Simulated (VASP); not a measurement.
# SrGe3Pt (I4mm) in VASP: a series of runs, part 2 of 2

VASP 6.6.1. The steps go on from the part before.

## 4. Single point, PBE

Contents of INCAR:

```
SYSTEM = SrGe3Pt
PREC = Accurate
ENCUT = 520
EDIFF = 1E-6
ISMEAR = 0
SIGMA = 0.1
LREAL = .False.
LASPH = .True.
NELM = 100
ALGO = Normal
ISIF = 2
LWAVE = .False.
LCHARG = .False.
GGA = PE
NBANDS = 39
```

Contents of KPOINTS:

```
regular mesh
0
Gamma
  4 4 4
  0 0 0
```

Contents of POSCAR:

```
SrGe3Pt
1.0
   -2.2565962700      2.2565962700      5.0608117700
    2.2565962700     -2.2565962700      5.0608117700
    2.2565962700      2.2565962700     -5.0608117700
Sr Ge Pt
1 3 1
Direct
    0.0004909900      0.0004909900      0.0000000000
    0.2556610600      0.7556610600      0.5000000000
    0.7556610600      0.2556610600      0.5000000000
    0.4015804800      0.4015804800      0.0000000000
    0.6466044100      0.6466044100      0.0000000000
```

Potentials or basis: VASP PAW PBE potentials, release 64 (Sr_sv, Ge_d, Pt).

Command:

```sh
$ cat potpaw_PBE.64/Sr_sv/POTCAR potpaw_PBE.64/Ge_d/POTCAR potpaw_PBE.64/Pt/POTCAR > POTCAR
$ mpirun -np 1 vasp_std > vasp.out
```

OUTCAR:

```text
SYSTEM = SrGe3Pt
   PREC = Accurate
   ENCUT = 520
   EDIFF = 1E-6
   ISMEAR = 0
   LREAL = .False.
   LASPH = .True.
   NELM = 100
   ISIF = 2
   GGA = PE

 ion  position               nearest neighbor table
   1  0.000  0.000  0.000-   4 3.34   4 3.34   4 3.34   4 3.34   3 3.35   3 3.35   2 3.35   2 3.35
                             3 3.43   2 3.43   3 3.43   2 3.43   5 3.52   5 3.52   5 3.52   5 3.52
   2  0.256  0.756  0.500-   5 2.51   5 2.51   4 2.70   4 2.70   1 3.35   1 3.35   1 3.43   1 3.43

   3  0.756  0.256  0.500-   5 2.51   5 2.51   4 2.70   4 2.70   1 3.35   1 3.35   1 3.43   1 3.43

   4  0.402  0.402  0.000-   5 2.48   3 2.70   2 2.70   2 2.70   3 2.70   1 3.34   1 3.34   1 3.34
                             1 3.34
   5  0.647  0.647  0.000-   4 2.48   3 2.51   2 2.51   2 2.51   3 2.51   1 3.52   1 3.52   1 3.52
                             1 3.52   1 3.58

  LATTYP: Found a body centered tetragonal cell.
 ALAT       =     4.5131925400
 C/A-ratio  =     2.2426748804

  Lattice vectors:

 A1 = (  -2.2565962700,   2.2565962700,   5.0608117700)
 A2 = (   2.2565962700,  -2.2565962700,   5.0608117700)
 A3 = (   2.2565962700,   2.2565962700,  -5.0608117700)

[... 173 lines left out ...]
 cond. band min:       6.5198317710   @ k =   0.5000   0.0000  -0.0000
 fundamental gap:      0.1236836483
 Fermi energy:         6.4701115422

 k-point     1 :       0.0000    0.0000    0.0000
  band No.  band energies     occupation
      1     -28.9662      2.00000
      2     -18.3839      2.00000
      3     -18.3758      2.00000
      4     -18.3530      2.00000
      5     -18.3438      2.00000
      6     -18.3438      2.00000
[... 535 lines left out ...]
     38       9.5983      0.00000
     39      10.4288      0.00000

------------------------ aborting loop because EDIFF is reached ----------------------------------------

  FORCE on cell =-STRESS in cart. coord.  units (eV):
  Direction    XX          YY          ZZ          XY          YZ          ZX
  --------------------------------------------------------------------------------------
  -------------------------------------------------------------------------------------
  Total        0.6418178      0.6418178      2.2993008      0.0000000      0.0000000     -0.0000000
  in kB        9.9754938      9.9754938     35.7370305      0.0000000      0.0000000     -0.0000000
  external PRESSURE =      18.5626727 kB  Pullay stress =       0.0000000 kB

 VOLUME and BASIS-vectors are now :
 -----------------------------------------------------------------------------
  energy-cutoff  :      520.00
  volume of cell :      103.08
      direct lattice vectors                 reciprocal lattice vectors
    -2.256596270  2.256596270  5.060811770     0.000000000  0.221572643  0.098798379
     2.256596270 -2.256596270  5.060811770     0.221572643  0.000000000  0.098798379
     2.256596270  2.256596270 -5.060811770     0.221572643  0.221572643  0.000000000

 POSITION                                       TOTAL-FORCE (eV/Angst)
 -----------------------------------------------------------------------------------
      0.00000      0.00000      0.00497         0.000000      0.000000      0.041844
      2.25660      0.00000      2.58771        -0.000000     -0.000000     -0.187724
      0.00000      2.25660      2.58771        -0.000000     -0.000000     -0.187724
      0.00000      0.00000      4.06465         0.000000      0.000000      0.302146
      0.00000      0.00000      6.54469         0.000000      0.000000      0.031458
 -----------------------------------------------------------------------------------
    total drift:                               -0.000001     -0.000001      0.001015

  FREE ENERGIE OF THE ION-ELECTRON SYSTEM (eV)
  ---------------------------------------------------
  free  energy   TOTEN  =       -24.4563158978 eV

  energy  without entropy=      -24.4494928538  energy(sigma->0) =      -24.45290438
```

OSZICAR:

```text
N       E                     dE             d eps       ncg     rms          rms(c)
DAV:   1     0.672382978298E+03    0.67238E+03   -0.29761E+04  1248   0.386E+03
DAV:   2     0.919293247464E+02   -0.58045E+03   -0.55445E+03  1021   0.958E+02
DAV:   3    -0.177805967984E+02   -0.10971E+03   -0.10639E+03  1092   0.221E+02
DAV:   4    -0.249237612696E+02   -0.71432E+01   -0.70721E+01  1452   0.618E+01
DAV:   5    -0.251968147938E+02   -0.27305E+00   -0.27288E+00  1500   0.110E+01    0.198E+01
DAV:   6    -0.247019756673E+02    0.49484E+00   -0.48360E+00  1393   0.156E+01    0.972E+00
DAV:   7    -0.245060998117E+02    0.19588E+00   -0.12695E+00  1161   0.766E+00    0.539E+00
DAV:   8    -0.244615924180E+02    0.44507E-01   -0.15948E-01  1446   0.276E+00    0.107E+00
DAV:   9    -0.244561026474E+02    0.54898E-02   -0.44608E-02  1289   0.163E+00    0.261E-01
DAV:  10    -0.244562801374E+02   -0.17749E-03   -0.47035E-03  1358   0.523E-01    0.972E-02
DAV:  11    -0.244563129524E+02   -0.32815E-04   -0.43856E-04  1498   0.177E-01    0.319E-02
DAV:  12    -0.244563151464E+02   -0.21940E-05   -0.61477E-05  1325   0.756E-02    0.824E-03
DAV:  13    -0.244563158978E+02   -0.75140E-06   -0.69029E-06  1167   0.226E-02
   1 F= -.24456316E+02 E0= -.24452904E+02  d E =-.682304E-02
```

Run time: 79 s. Hardware: 1 thread of AMD EPYC 7R13 (Zen 3), shared host; peak memory 0.31 GiB.

What came out:

```yaml
Free_energy: -24.4563 eV
Pressure: 1.9 GPa
Largest_force: 0.302 eV/Å
Band_gap_on_the_k_mesh: none (metal or under the smearing width)
```

Forces on the atoms (eV/Å):
```
Sr   0.000  0.000  0.042
Ge   0.000  0.000 -0.188
Ge   0.000  0.000 -0.188
Ge   0.000  0.000  0.302
Pt   0.000  0.000  0.031
```

Stress tensor (GPa, compression positive):
```
1.00 0.00 0.00
0.00 1.00 0.00
0.00 0.00 3.57
```

Caveat: the k mesh is coarse (spacing up to 0.49 Å⁻¹), so the values aren't converged. Spin-orbit coupling is left out, which matters for the levels of Pt.
